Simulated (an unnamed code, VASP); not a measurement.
# Cross-check of FeBiO3 between VASP and the unnamed code, part 2 of 3

Aim: how closely do two programs agree when they are given the same cell, functional and k mesh? The cell is taken from a series of VASP runs on this material, whose earlier steps may have relaxed, scaled or displaced it; both programs get it as it stands.

VASP 6.6.1 and the unnamed code.

So far: Starting point; the unnamed code: relaxation of cell and atoms, LDA, DFT+U.

In doubt: warnings of the run leave room for a lower electronic state, so energies may not be the lowest and differences between runs may mislead.

## (3) VASP: relaxation of cell and atoms, LDA, DFT+U

Level of this step: LDA, DFT+U (Fe d 5 eV), spin-polarised from a ferromagnetic start; plane waves and PAW (Fe, Bi_d, O) (VASP).

The same cell, functional (in two slightly different forms), mesh and smearing now go to VASP, with its own data sets and cutoff.

Lines of VASP's logs that name or quote its potential files are left out.

File INCAR:

```
SYSTEM = FeBiO3
PREC = Accurate
ENCUT = 520
EDIFF = 1E-06
NELM = 100
ISMEAR = 0
SIGMA = 0.05
LREAL = .FALSE.
ALGO = Normal
GGA = CA
NBANDS = 60
ISPIN = 2
MAGMOM = 3 3 0 0 0 0 0 0 0 0
LDAU = .TRUE.
LDAUTYPE = 2
LDAUL = 2 -1 -1
LDAUU = 5 0 0
LDAUJ = 0 0 0
LDAUPRINT = 1
LASPH = .TRUE.
LMAXMIX = 4
LORBIT = 11
LWAVE = .FALSE.
LCHARG = .FALSE.
KPAR = 8
IBRION = 2
NSW = 60
ISIF = 3
EDIFFG = -0.01
```

File POSCAR:

```
FeBiO3
1.0
    2.7504224787      1.5879571585      4.5143035215
   -2.7504224787      1.5879571585      4.5143035215
    0.0000000000     -3.1759143169      4.5143035215
Fe Bi O
2 2 6
Direct
    0.2217903325      0.2217903325      0.2217903325
    0.7217903325      0.7217903325      0.7217903325
    0.9953359367      0.9953359367      0.9953359367
    0.4953359367      0.4953359367      0.4953359367
    0.3919363528      0.5364934823      0.9385438958
    0.9385438958      0.3919363528      0.5364934823
    0.5364934823      0.9385438958      0.3919363528
    0.4385438958      0.0364934823      0.8919363528
    0.0364934823      0.8919363528      0.4385438958
    0.8919363528      0.4385438958      0.0364934823
```

File KPOINTS:

```
Automatic mesh
0
Gamma
6 6 6
0 0 0
```

PAW data sets: Fe, Bi_d and O (LDA family, release 64).

Started as:

```console
$ mpirun -np 8 vasp_std
```

Numbers of over 12 decimals in the logs are rounded to 6 here.

Log:

```text
[banner, memory and clock lines left out]
running    8 mpi-ranks, on    1 nodes
 distrk:  each k-point on    1 cores,    8 groups
 distr:  one band on    1 cores,    1 groups

 POSCAR found type information on POSCAR FeBiO
 POSCAR found :  3 types and      10 ions
|                                                                             |
|           W    W    AA    RRRRR   N    N  II  N    N   GGGG   !!!           |
|           W    W   A  A   R    R  NN   N  II  NN   N  G    G  !!!           |
|           W    W  A    A  R    R  N N  N  II  N N  N  G       !!!           |
|           W WW W  AAAAAA  RRRRR   N  N N  II  N  N N  G  GGG   !            |
|           WW  WW  A    A  R   R   N   NN  II  N   NN  G    G                |
|           W    W  A    A  R    R  N    N  II  N    N   GGGG   !!!           |
|                                                                             |
|     For optimal performance we recommend to set                             |
|       NCORE = 2 up to number-of-cores-per-socket                            |
|     NCORE specifies how many cores store one orbital (NPAR=cpu/NCORE).      |
|     This setting can greatly improve the performance of VASP for DFT.       |
|     The default, NCORE=1 might be grossly inefficient on modern             |
|     multi-core architectures or massively parallel machines. Do your        |
|     Unfortunately you need to use the default for GW and RPA                |
|     calculations (for HF NCORE is supported but not extensively tested      |
|     yet).                                                                   |
|                                                                             |

 LDA part: xc-table for (Slater(with rela. corr.)+CA(PZ))
 , standard interpolation
 POSCAR, INCAR and KPOINTS ok, starting setup
 FFT: planning ... GRIDC
 FFT: planning ... GRID_SOFT
 FFT: planning ... GRID
 WAVECAR not read
 entering main loop
       N       E                     dE             d eps       ncg     rms          rms(c)
DAV:   1     0.111105117104E+04    0.11111E+04   -0.37474E+04  7680   0.173E+03
DAV:   2     0.128507076900E+03   -0.98254E+03   -0.90231E+03  7848   0.498E+02
DAV:   3    -0.691330336914E+02   -0.19764E+03   -0.18287E+03  8584   0.222E+02
DAV:   4    -0.828064546805E+02   -0.13673E+02   -0.13487E+02  9196   0.626E+01
DAV:   5    -0.832702998251E+02   -0.46385E+00   -0.46313E+00 10600   0.116E+01    0.447E+01
DAV:   6    -0.684913695924E+02    0.14779E+02   -0.78057E+01 12320   0.109E+02    0.673E+01
DAV:   7    -0.698194396803E+02   -0.13281E+01   -0.17119E+01  9700   0.349E+01    0.313E+01
DAV:   8    -0.695063049567E+02    0.31313E+00   -0.22693E+00 11528   0.847E+00    0.217E+01
DAV:   9    -0.693930619207E+02    0.11324E+00   -0.52444E-01 10152   0.107E+01    0.872E+00
DAV:  10    -0.694102655614E+02   -0.17204E-01   -0.11405E-01  9368   0.499E+00    0.217E+00
DAV:  11    -0.693951985991E+02    0.15067E-01   -0.37438E-02 10260   0.266E+00    0.116E+00
DAV:  12    -0.693934863810E+02    0.17122E-02   -0.21438E-02 11188   0.162E+00    0.378E-01
DAV:  13    -0.693941358196E+02   -0.64944E-03   -0.58650E-03  9548   0.397E-01    0.911E-02
DAV:  14    -0.693941850063E+02   -0.49187E-04   -0.59697E-04 10652   0.215E-01    0.103E-01
DAV:  15    -0.693942023668E+02   -0.17360E-04   -0.70177E-05  9824   0.577E-02    0.459E-02
DAV:  16    -0.693942004885E+02    0.18783E-05   -0.83546E-06 10376   0.254E-02    0.138E-02
DAV:  17    -0.693941997152E+02    0.77329E-06   -0.37436E-06  6680   0.240E-02
   1 F= -.69394200E+02 E0= -.69394200E+02  d E =-.693942E+02  mag=    10.0000
 curvature:   0.00 expect dE= 0.000E+00 dE for cont linesearch  0.000E+00
 trial: gam= 0.00000 g(F)=  0.330E-04 g(S)=  0.295E-04 ort = 0.000E+00 (trialstep = 0.100E+01)
 search vector abs. value=  0.625E-04
 reached required accuracy - stopping structural energy minimisation
```

From OUTCAR (step 3):

```text
ion  position               nearest neighbor table
   1  0.222  0.222  0.222-   6 1.94   7 1.94   5 1.94   8 2.06  10 2.06   9 2.06   3 3.07   4 3.28
                             4 3.28   4 3.28   3 3.49   3 3.49   3 3.49
   2  0.722  0.722  0.722-  10 1.94   8 1.94   9 1.94   7 2.06   6 2.06   5 2.06   4 3.07   3 3.28
                             3 3.28   3 3.28   4 3.49   4 3.49   4 3.49
   3  0.995  0.995  0.995-   9 2.32  10 2.32   8 2.32   5 2.41   6 2.41   7 2.41   1 3.07   2 3.28
                             2 3.28   2 3.28   1 3.49   1 3.49   1 3.49   4 3.90   4 3.90   4 3.90
   4  0.495  0.495  0.495-   5 2.32   6 2.32   7 2.32   9 2.41  10 2.41   8 2.41   2 3.07   1 3.28
                             1 3.28   1 3.28   2 3.49   2 3.49   2 3.49   3 3.90   3 3.90   3 3.90
   5  0.392  0.536  0.939-   1 1.94   2 2.06   4 2.32   3 2.41
   6  0.939  0.392  0.536-   1 1.94   2 2.06   4 2.32   3 2.41
   7  0.536  0.939  0.392-   1 1.94   2 2.06   4 2.32   3 2.41
   8  0.439  0.036  0.892-   2 1.94   1 2.06   3 2.32   4 2.41
   9  0.036  0.892  0.439-   2 1.94   1 2.06   3 2.32   4 2.41
  10  0.892  0.439  0.036-   2 1.94   1 2.06   3 2.32   4 2.41

  LATTYP: Found a trigonal (rhomboedric) cell.
 ALAT       =     5.5195441870
 COS(alpha) =     0.5033820827

 Subroutine GETGRP returns: Found  6 space group operations
 (whereof  3 operations were pure point group operations)

The static configuration has the point symmetry C_3 .
 The point group associated with its full space group is C_3v.

 Found     32 irreducible k-points:

   k-points           NKPTS =     32   k-points in BZ     NKDIM =     32   number of bands    NBANDS=     60

   dimension x,y,z NGX =    42 NGY =   42 NGZ =   42
   dimension x,y,z NGXF=    84 NGYF=   84 NGZF=   84

   ENCUT  =  520.0 eV  38.22 Ry    6.18 a.u.  10.26 10.26 10.26*2*pi/ulx,y,z

   NELECT =      82.0000    total number of electrons

 k-points in reciprocal lattice and weights: Automatic mesh
   0.00000000  0.00000000  0.00000000       0.005
   0.16666667 -0.00000000  0.00000000       0.028
   0.33333333 -0.00000000  0.00000000       0.028
   0.50000000 -0.00000000  0.00000000       0.014
   0.16666667  0.16666667  0.00000000       0.028
   0.33333333  0.16666667 -0.00000000       0.056
   0.50000000  0.16666667  0.00000000       0.056
  -0.33333333  0.16666667  0.00000000       0.056
  -0.16666667  0.16666667  0.00000000       0.028
[...]
-0.33333333  0.50000000  0.33333333       0.028
   0.50000000  0.50000000  0.50000000       0.005

atom =   1  type =  1  l = 2

 onsite density matrix

spin component  1

  1.0209 -0.0301  0.0000 -0.0336  0.0000
 -0.0301  1.0441  0.0000 -0.0000 -0.0336
  0.0000  0.0000  0.9860  0.0000  0.0000
 -0.0336 -0.0000  0.0000  1.0441  0.0301
  0.0000 -0.0336  0.0000  0.0301  1.0209

spin component  2

  0.1594 -0.0436  0.0000 -0.0713  0.0000
 -0.0436  0.2036 -0.0000  0.0000 -0.0713
  0.0000 -0.0000  0.0922  0.0000  0.0000
 -0.0713  0.0000  0.0000  0.2036  0.0436
  0.0000 -0.0713  0.0000  0.0436  0.1594

 occupancies and eigenvectors

  o =  0.0922  v =  0.0000  0.0000  0.0000  0.0000  0.0000 -0.0000 -0.0000  1.0000  0.0000 -0.0000      0.0000  0.0000  0.0000  0.0000  0.0000  0.0000  0.0000  0.0000  0.0000  0.0000
  o =  0.0950  v =  0.0000  0.0000  0.0000  0.0000  0.0000  0.1860  0.5806  0.0000 -0.1875  0.7702      0.0000  0.0000  0.0000  0.0000  0.0000  0.0000  0.0000  0.0000  0.0000  0.0000
  o =  0.0950  v =  0.0000  0.0000  0.0000  0.0000  0.0000  0.7702  0.1875  0.0000  0.5806 -0.1860      0.0000  0.0000  0.0000  0.0000  0.0000  0.0000  0.0000  0.0000  0.0000  0.0000
  o =  0.2680  v =  0.0000  0.0000  0.0000  0.0000  0.0000 -0.5785  0.1777  0.0000  0.7722  0.1937      0.0000  0.0000  0.0000  0.0000  0.0000  0.0000  0.0000  0.0000  0.0000  0.0000
[...]
o =  0.9859  v =  0.2454 -0.5611  0.0000 -0.2465 -0.7511  0.0000  0.0000  0.0000  0.0000  0.0000      0.0000  0.0000  0.0000  0.0000  0.0000  0.0000  0.0000  0.0000  0.0000  0.0000
  o =  0.9859  v =  0.7511 -0.2465  0.0000  0.5611  0.2454  0.0000  0.0000  0.0000  0.0000  0.0000      0.0000  0.0000  0.0000  0.0000  0.0000  0.0000  0.0000  0.0000  0.0000  0.0000
  o =  0.9860  v = -0.0000  0.0000  1.0000  0.0000  0.0000  0.0000  0.0000  0.0000  0.0000  0.0000      0.0000  0.0000  0.0000  0.0000  0.0000  0.0000  0.0000  0.0000  0.0000  0.0000
  o =  1.0790  v = -0.5576 -0.2349 -0.0000  0.7545 -0.2543  0.0000  0.0000  0.0000  0.0000  0.0000      0.0000  0.0000  0.0000  0.0000  0.0000  0.0000  0.0000  0.0000  0.0000  0.0000
  o =  1.0790  v =  0.2543  0.7545  0.0000  0.2349 -0.5576  0.0000  0.0000  0.0000  0.0000  0.0000      0.0000  0.0000  0.0000  0.0000  0.0000  0.0000  0.0000  0.0000  0.0000  0.0000

 average (electrostatic) potential at core
       1 -45.2992       2 -45.2992       3-104.0682       4-104.0682       5 -69.0468
       6 -69.0468       7 -69.0468       8 -69.0468       9 -69.0468      10 -69.0468

 E-fermi :   6.5693

 spin component 1
 k-point     1 :       0.0000    0.0000    0.0000
  band No.  band energies     occupation
    ...
     42       4.9025      1.00000
     43       5.0573      1.00000
     44       5.2752      1.00000
     45       6.3543      1.00000
     46       6.3543      1.00000
     47      11.5985      0.00000
     48      11.5985      0.00000
     49      12.1135      0.00000
     50      12.1367      0.00000
     51      12.4441      0.00000
    ...

 k-point     2 :       0.1667   -0.0000    0.0000
  band No.  band energies     occupation
    ...
     42       4.9643      1.00000
     43       5.2958      1.00000
     44       5.4702      1.00000
     45       6.1911      1.00000
     46       6.2117      1.00000
     47      10.9915      0.00000
     48      11.2236      0.00000
     49      11.9967      0.00000
     50      12.0087      0.00000
     51      12.1847      0.00000
    ...

 k-point     3 :       0.3333   -0.0000    0.0000
  band No.  band energies     occupation
    ...
     42       5.1418      1.00000
     43       5.3553      1.00000
     44       5.4551      1.00000
     45       5.8554      1.00000
     46       5.9807      1.00000
     47      10.0789      0.00000
     48      10.3865      0.00000
     49      11.4650      0.00000
     50      11.4702      0.00000
     51      12.1007      0.00000
    ...

 k-point     4 :       0.5000   -0.0000    0.0000
  band No.  band energies     occupation
    ...
     42       4.9770      1.00000
     43       5.4381      1.00000
     44       5.4381      1.00000
     45       5.7424      1.00000
     46       5.7424      1.00000
     47       9.7548      0.00000
     48       9.7548      0.00000
     49      11.2445      0.00000
     50      11.2445      0.00000
     51      12.1506      0.00000
    ...

 k-point     5 :       0.1667    0.1667    0.0000
  band No.  band energies     occupation
    ...
     42       4.7874      1.00000
     43       5.2498      1.00000
     44       5.6318      1.00000
     45       5.9559      1.00000
     46       6.3493      1.00000
     47      10.8083      0.00000
     48      11.3407      0.00000
     49      11.7626      0.00000
     50      11.8545      0.00000
     51      12.1507      0.00000
    ...

 k-point     6 :       0.3333    0.1667   -0.0000
  band No.  band energies     occupation
    ...
     42       4.8511      1.00000
     43       5.2802      1.00000
     44       5.5344      1.00000
     45       5.8622      1.00000
     46       6.2066      1.00000
     47      10.0738      0.00000
     48      10.7004      0.00000
     49      11.2614      0.00000
     50      11.7462      0.00000
     51      11.8722      0.00000
    ...

  Total       -0.0266294     -0.0266294      0.0685326      0.0000000      0.0000000      0.0000000
  in kB       -0.3606545     -0.3606545      0.9281700      0.0000000      0.0000000      0.0000000
  external PRESSURE =       0.0689536 kB  Pullay stress =       0.0000000 kB

  energy-cutoff  :      520.00
  volume of cell :      118.30
      direct lattice vectors                 reciprocal lattice vectors
     2.750422479  1.587957159  4.514303521     0.181790254  0.104956652  0.073839371
    -2.750422479  1.587957159  4.514303521    -0.181790254  0.104956652  0.073839371
     0.000000000 -3.175914317  4.514303521     0.000000000 -0.209913304  0.073839371

 POSITION                                       TOTAL-FORCE (eV/Angst)
 -----------------------------------------------------------------------------------
      0.00000      0.00000      3.00369         0.000000      0.000000      0.009203
      0.00000      0.00000      9.77514         0.000000      0.000000      0.009203
      0.00000      0.00000     13.47975         0.000000      0.000000      0.004016
      0.00000      0.00000      6.70829         0.000000      0.000000      0.004016
     -0.39759     -1.50643      8.42809        -0.003759     -0.006837     -0.004406
      1.50340      0.40889      8.42809         0.007801      0.000164     -0.004406
     -1.10581      1.09754      8.42809        -0.004042      0.006674     -0.004406
      1.10581     -2.07837      6.17093         0.004042      0.006674     -0.004406
     -2.35283      0.08153      6.17093         0.003759     -0.006837     -0.004406
      1.24702      1.99685      6.17093        -0.007801      0.000164     -0.004406
 -----------------------------------------------------------------------------------
    total drift:                               -0.000000     -0.000001      0.000720

  FREE ENERGIE OF THE ION-ELECTRON SYSTEM (eV)
  ---------------------------------------------------
  free  energy   TOTEN  =       -69.3941997152 eV

  energy  without entropy=      -69.3941997152  energy(sigma->0) =      -69.39419972

 reached required accuracy - stopping structural energy minimisation

 total charge
# of ion       s       p       d       tot
------------------------------------------
    1        0.405   0.603   5.902   6.910
    2        0.405   0.603   5.902   6.910
    3        1.657   0.870  10.030  12.557
    4        1.657   0.870  10.030  12.557
    5        1.559   3.436   0.000   4.994
    6        1.559   3.436   0.000   4.994
    7        1.559   3.436   0.000   4.994
    8        1.559   3.436   0.000   4.994
    9        1.559   3.436   0.000   4.994
   10        1.559   3.436   0.000   4.994
--------------------------------------------------
tot         13.476  23.559  31.865  68.901

 magnetization (x)
# of ion       s       p       d       tot
------------------------------------------
    1        0.020   0.042   4.288   4.350
    2        0.020   0.042   4.288   4.350
    3        0.005   0.013   0.001   0.019
    4        0.005   0.013   0.001   0.019
    5        0.011   0.176   0.000   0.186
    6        0.011   0.176   0.000   0.186
    7        0.011   0.176   0.000   0.186
    8        0.011   0.176   0.000   0.186
    9        0.011   0.176   0.000   0.186
   10        0.011   0.176   0.000   0.186
--------------------------------------------------
tot          0.117   1.162   8.578   9.857

[... 6 further parts left out ...]
```

CONTCAR:

```
FeBiO3
   1.00000000000000
     2.7504224787000000    1.5879571585000001    4.5143035214999996
    -2.7504224787000000    1.5879571585000001    4.5143035214999996
     0.0000000000000000   -3.1759143169000001    4.5143035214999996
  Fe              Bi              O
     2     2     6
Direct
     0.2217903324999995    0.2217903324999995    0.2217903324999995
     0.7217903324999995    0.7217903324999995    0.7217903324999995
     0.9953359367000019    0.9953359367000019    0.9953359367000019
     0.4953359367000019    0.4953359367000019    0.4953359367000019
     0.3919363528000019    0.5364934823000027    0.9385438958000023
     0.9385438958000023    0.3919363528000019    0.5364934823000027
     0.5364934823000027    0.9385438958000023    0.3919363528000019
     0.4385438958000023    0.0364934823000027    0.8919363528000019
     0.0364934823000027    0.8919363528000019    0.4385438958000023
     0.8919363528000019    0.4385438958000023    0.0364934823000027
```

The magnetic state follows from one typed start and may not be the lowest. The run keeps the 6 symmetry operations of its start, so it cannot find a distortion of lower symmetry.

## (4) Side by side

Known differences besides the potentials themselves: U acts on the PAW sphere in VASP and on atomic orbitals in the unnamed code, so only states and trends compare; the two LDA forms differ slightly; both relaxations stop at a tolerance, which leaves soft axes loose, and VASP keeps its plane-wave basis; the data sets hold 98 valence electrons in the unnamed code (default PAW (the set named soft_2) files) and 82 in VASP; the cutoff is 420 eV in the unnamed code and 520 eV in VASP; VASP's log shows a relativistic correction to its local exchange, the unnamed code's none; the unnamed code adds a Pulay correction to the stress that steers its cell, VASP none; site moments are counted in spheres of each program's own size. Total energies have different zeros and are not compared.

Compared:

| quantity | unnamed code | VASP | difference |
| --- | --- | --- | --- |
| volume (Å³) | 121.12 | 118.30 | +2.38 % |
| edge a after relaxation, in the typed setting (Å) | 5.570 | 5.519 | +0.91 % |
| total moment (μB) | 10.00 | 10.00 | 0.00 |
| moment on Fe1 (μB) | 3.88 | 4.35 | -0.47 |
| moment on Fe2 (μB) | 3.88 | 4.35 | -0.47 |
| moment on O5 (μB) | 0.20 | 0.19 | +0.02 |
| moment on O6 (μB) | 0.20 | 0.19 | +0.02 |
| moment on O7 (μB) | 0.20 | 0.19 | +0.02 |
| moment on O8 (μB) | 0.20 | 0.19 | +0.02 |
| moment on O9 (μB) | 0.20 | 0.19 | +0.02 |
| moment on O10 (μB) | 0.20 | 0.19 | +0.02 |

The walks stopped with 0.00 GPa left in the unnamed code and 0.01 GPa in VASP; each walk ends within a tolerance, so the volume difference is uncertain by about these residues over the bulk modulus, most in soft cells.

[end of part 2 of 3]

[Lines on the potential files, build, host, timing and source positions are cut from VASP's logs without a mark.]

[Logs are printed without paths, hosts, clocks, repeated set-up lines and the standing remarks that a program may print on its own settings, such as how far it seeks lower states.]

[Hosts, paths, dates, database ids (printed as entryN), source tags and the programs' standing remarks are cut or masked in the printed files.]
